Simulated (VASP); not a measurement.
A run of VASP 6.6.1:

The input POSCAR:

```
MnCo
1.0
    2.8536000000      0.0000000000      0.0000000000
    0.0000000000      2.8536000000      0.0000000000
    0.0000000000      0.0000000000      2.8536000000
Co Mn
1 1
Direct
    0.5000000000      0.5000000000      0.5000000000
    0.0000000000      0.0000000000      0.0000000000
```

File INCAR.step1:

```
  PREC = Accurate
  ENCUT = 520
  EDIFF = 1E-7
  ISMEAR = -1
  SIGMA = 0.05
  LREAL = False
  LASPH = True
  NELM = 100
  ALGO = Normal
  ISIF = 2
  LWAVE = False
  LCHARG = True
  ISPIN = 2
  MAGMOM = 2 4
  LORBIT = 11
  LMAXMIX = 4
  GGA = 91
  NBANDS = 22
```

KPOINTS.step1

```
regular mesh
0
Gamma
  7 7 7
```

INCAR.step2

```
  PREC = Accurate
  ENCUT = 520
  EDIFF = 1E-7
  ISMEAR = 0
  SIGMA = 0.05
  LREAL = False
  LASPH = True
  NELM = 100
  ALGO = Normal
  ISIF = 2
  LWAVE = False
  LCHARG = False
  ISPIN = 2
  MAGMOM = 2 4
  LORBIT = 11
  LMAXMIX = 4
  GGA = 91
  NBANDS = 22
  ICHARG = 11
```

Contents of KPOINTS.step2:

```
path GXMGRX,MR
20
line-mode
reciprocal
 0.0000000000  0.0000000000  0.0000000000  G
 0.0000000000  0.5000000000  0.0000000000  X

 0.0000000000  0.5000000000  0.0000000000  X
 0.5000000000  0.5000000000  0.0000000000  M

 0.5000000000  0.5000000000  0.0000000000  M
 0.0000000000  0.0000000000  0.0000000000  G

 0.0000000000  0.0000000000  0.0000000000  G
 0.5000000000  0.5000000000  0.5000000000  R

 0.5000000000  0.5000000000  0.5000000000  R
 0.0000000000  0.5000000000  0.0000000000  X

 0.5000000000  0.5000000000  0.0000000000  M
 0.5000000000  0.5000000000  0.5000000000  R
```

Potentials or basis: VASP PAW PBE potentials, release 64 (Co, Mn_pv).

Run with:

```sh
$ cat potpaw_PBE.64/Co/POTCAR potpaw_PBE.64/Mn_pv/POTCAR > POTCAR
$ cp INCAR.step1 INCAR
$ cp KPOINTS.step1 KPOINTS
$ mpirun -np 1 vasp_std > vasp.out
$ cp INCAR.step2 INCAR
$ cp KPOINTS.step2 KPOINTS
$ mpirun -np 1 vasp_std > vasp.out
```

Hardware: 1 thread of Intel(R) Xeon(R) Platinum 8259CL CPU @ 2.50GHz (Skylake/Cascade Lake), with other jobs on the host.

**Question.** How long does it take, and how much memory?

**Answer.** It took 110 s on 1 thread of Intel(R) Xeon(R) Platinum 8259CL CPU @ 2.50GHz (Skylake/Cascade Lake) (shared host), peak memory 0.21 GiB. Counts: scf iterations 8, k points 120.
